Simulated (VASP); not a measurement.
# CaAs2Pd2 (I4/mmm) in VASP: notebook, part 2 of 2

VASP 6.6.1.

**3. Single point, PBEsol (cutoff)**

Input file INCAR:

```
SYSTEM = CaAs2Pd2
ALGO = Fast
EDIFF = 1E-6
ENCUT = 520
GGA = PS
ISIF = 2
ISMEAR = 0
LASPH = .TRUE.
LCHARG = .TRUE.
LELF = .TRUE.
LREAL = .FALSE.
LVHAR = .TRUE.
LWAVE = .FALSE.
NBANDS = 28
NELM = 100
PREC = Accurate
SIGMA = 0.1
```

Input file KPOINTS:

```
k-points
0
G
  10 10 10
  0 0 0
```

Input file POSCAR:

```
CaAs2Pd2
1.0
   -2.1548951894      2.1548951894      5.1133625126
    2.1548951894     -2.1548951894      5.1133625126
    2.1548951894      2.1548951894     -5.1133625126
Ca As Pd
1 2 2
Direct
    0.0000000000      0.0000000000      0.0000000000
    0.3797473200      0.3797473200      0.0000000000
    0.6202526800      0.6202526800      0.0000000000
    0.7500000000      0.2500000000      0.5000000000
    0.2500000000      0.7500000000      0.5000000000
```

Potentials or basis: VASP PAW PBE potentials, release 64 (Ca_sv, As, Pd).

Launch:

```sh
cat potpaw_PBE.64/Ca_sv/POTCAR potpaw_PBE.64/As/POTCAR potpaw_PBE.64/Pd/POTCAR > POTCAR
mpirun -np 1 vasp_std > vasp.out
```

OUTCAR:

```text
SYSTEM = CaAs2Pd2
   EDIFF = 1E-6
   ENCUT = 520
   GGA = PS
   ISIF = 2
   ISMEAR = 0
   LASPH = .TRUE.
   LREAL = .FALSE.
   NELM = 100
   PREC = Accurate

 ion  position               nearest neighbor table
   1  0.000  0.000  0.000-
   2  0.380  0.380  0.000-   3 2.46   5 2.53   4 2.53   4 2.53   5 2.53
   3  0.620  0.620  0.000-   2 2.46   4 2.53   5 2.53   4 2.53   5 2.53
   4  0.750  0.250  0.500-   2 2.53   3 2.53   2 2.53   3 2.53   5 3.05   5 3.05   5 3.05   5 3.05

   5  0.250  0.750  0.500-   2 2.53   3 2.53   2 2.53   3 2.53   4 3.05   4 3.05   4 3.05   4 3.05

  LATTYP: Found a body centered tetragonal cell.
 ALAT       =     4.3097903788
 C/A-ratio  =     2.3729054377

  Lattice vectors:

 A1 = (  -2.1548951894,   2.1548951894,   5.1133625126)
 A2 = (   2.1548951894,  -2.1548951894,   5.1133625126)
 A3 = (   2.1548951894,   2.1548951894,  -5.1133625126)

Analysis of symmetry for initial positions (statically):
=====================================================================
 Subroutine PRICEL returns:
 Original cell was already a primitive cell.

 Routine SETGRP: Setting up the symmetry group for a
 body centered tetragonal supercell.

 Subroutine GETGRP returns: Found 16 space group operations
 (whereof 16 operations were pure point group operations)
 out of a pool of 16 trial point group operations.

The static configuration has the point symmetry D_4h.

Analysis of symmetry for dynamics (positions and initial velocities):
=====================================================================
 Subroutine PRICEL returns:
 Original cell was already a primitive cell.

 Routine SETGRP: Setting up the symmetry group for a
 body centered tetragonal supercell.

 Subroutine GETGRP returns: Found 16 space group operations
 (whereof 16 operations were pure point group operations)
 out of a pool of 16 trial point group operations.

[... 122 lines left out ...]
   EFERMI_NEDOS =   21; number of points for ismear=-14 and -15
   IALGO  =     68    algorithm
   IMIX   =      4    mixing-type and parameters
     AMIX     =   0.40;   BMIX     =  1.00
     AMIX_MAG =   1.60;   BMIX_MAG =  1.00
  volume/ion in A,a.u.               =      19.00       128.19
  Fermi-wavevector in a.u.,A,eV,Ry     =   1.227124  2.318929 20.488114  1.505834
  Thomas-Fermi vector in A             =   2.362099
   LORBIT       =      0    0 simple, 1 ext, 2 COOP (PROOUT), +10 PAW based schemes
   GGA     = PS    functional components
   LHFCALC =     F    Hartree Fock is set to
   AEXX    =    0.0000 exact exchange contribution
   IVDW    =     0    specifies the selected vdW correction
   LEPSILON=     F    determine dielectric tensor
   LRPA    =     F    only Hartree local field effects (RPA)
 non-spin polarized calculation
 RMM-DIIS sequential band-by-band and
 Gauss-broadening in eV      SIGMA  =   0.10
  energy-cutoff  :      520.00
  volume of cell :       94.98
 maximum number of plane-waves:      2592
 NGX is ok and might be reduce to    48
   NGX = 23   NGY = 23   NGZ = 23

 number of electron      40.0000001 magnetization

 Free energy of the ion-electron system (eV)
  ---------------------------------------------------
  ext. energy  EPLUGINS =         0.00000000
  ---------------------------------------------------
  free energy    TOTEN  =       -28.08259085 eV

  energy without entropy =      -28.07335463  energy(sigma->0) =      -28.07797274

 E-fermi :   6.8205     XC(G=0): -11.0829

 val. band max:        6.8021570732   @ k =   0.2000   0.1000   0.1000
 cond. band min:       6.8262282250   @ k =   0.4000   0.0000  -0.0000
 fundamental gap:      0.0240711518
 Fermi energy:         6.8204816479

 k-point     1 :       0.0000    0.0000    0.0000
  band No.  band energies     occupation
      1     -34.1484      2.00000
      2     -15.2519      2.00000
      3     -15.2519      2.00000
      4     -15.2329      2.00000
      5      -6.3819      2.00000
      6      -3.6392      2.00000
[... 733 lines left out ...]
     27      11.5450      0.00000
     28      11.7986      0.00000

 [... further k-points ...]
[... 5 lines left out ...]
  --------------------------------------------------------------------------------------
  -------------------------------------------------------------------------------------
  Total       -1.5055916     -1.5055916     -1.2862695      0.0000000     -0.0000000     -0.0000000
  in kB      -25.3979628    -25.3979628    -21.6981981      0.0000000     -0.0000000     -0.0000000
  external PRESSURE =     -24.1647079 kB  Pullay stress =       0.0000000 kB

 VOLUME and BASIS-vectors are now :
 -----------------------------------------------------------------------------
  energy-cutoff  :      520.00
  volume of cell :       94.98
      direct lattice vectors                 reciprocal lattice vectors
    -2.154895189  2.154895189  5.113362513     0.000000000  0.232029846  0.097783014
     2.154895189 -2.154895189  5.113362513     0.232029846  0.000000000  0.097783014
     2.154895189  2.154895189 -5.113362513     0.232029846  0.232029846  0.000000000

 POSITION                                       TOTAL-FORCE (eV/Angst)
 -----------------------------------------------------------------------------------
      0.00000      0.00000      0.00000        -0.000000     -0.000000     -0.000000
      0.00000      0.00000      3.88357         0.000000      0.000000     -0.258689
      0.00000      0.00000      6.34315        -0.000000     -0.000000      0.258689
     -0.00000      2.15490      2.55668        -0.000000     -0.000000     -0.000000
      2.15490     -0.00000      2.55668        -0.000000     -0.000000     -0.000000
 -----------------------------------------------------------------------------------
    total drift:                                0.000000     -0.000000      0.000000

  FREE ENERGIE OF THE ION-ELECTRON SYSTEM (eV)
  ---------------------------------------------------
  free  energy   TOTEN  =       -28.0825908546 eV

  energy  without entropy=      -28.0733546256  energy(sigma->0) =      -28.07797274
```

stdout:

```text
POSCAR found type information on POSCAR CaAsPd
 POSCAR found :  3 types and       5 ions
 scaLAPACK will be used
 -----------------------------------------------------------------------------
|                                                                             |
|                                                                             |
|     You enforced a specific xc type in the INCAR file but a different       |
[... 19 lines left out ...]
WARNING in EDDRMM: call to ZHEGV failed, returncode =   6  3     11
WARNING in EDDRMM: call to ZHEGV failed, returncode =   6  3     21
WARNING in EDDRMM: call to ZHEGV failed, returncode =   8  4     10
WARNING in EDDRMM: call to ZHEGV failed, returncode =   8  4      9
WARNING in EDDRMM: call to ZHEGV failed, returncode =   8  4      8
WARNING in EDDRMM: call to ZHEGV failed, returncode =   8  4     23
WARNING in EDDRMM: call to ZHEGV failed, returncode =   8  4      5
```

It took 8.1 min on 1 thread of AMD EPYC 9R45 (Zen 5), shared host; peak memory 0.49 GiB.

Results:

```yaml
Free_energy: -28.0826 eV
Pressure: -2.4 GPa
Largest_force: 0.259 eV/Å
Band_gap_on_the_k_mesh: none (metal or under the smearing width)
```

Forces on the atoms (eV/Å):
```
Ca   0.000  0.000  0.000
As   0.000  0.000 -0.259
As   0.000  0.000  0.259
Pd   0.000  0.000  0.000
Pd   0.000  0.000  0.000
```

Levels at points of the mesh, in eV from the Fermi level:
| k point | band 17 | band 18 | band 19 | band 20 | band 21 | band 22 | band 23 | band 24 |
| --- | --- | --- | --- | --- | --- | --- | --- | --- |
| (0.00, 0.00, 0.00) | -1.35 | -1.35 | -1.30 | 0.43 | 0.43 | 0.75 | 1.51 | 3.36 |
| (0.50, 0.00, 0.00) | -2.83 | -1.94 | -0.57 | 0.46 | 1.27 | 1.46 | 2.67 | 2.79 |
| (0.50, 0.50, 0.00) | -2.52 | -2.37 | -1.27 | -1.07 | -0.72 | 1.00 | 3.27 | 3.95 |
| (0.50, 0.50, 0.50) | -1.70 | -1.30 | -0.43 | 0.58 | 1.39 | 1.77 | 2.52 | 2.52 |

Caveat: the PAW data sets were made with another functional, which shifts forces and pressure a little.
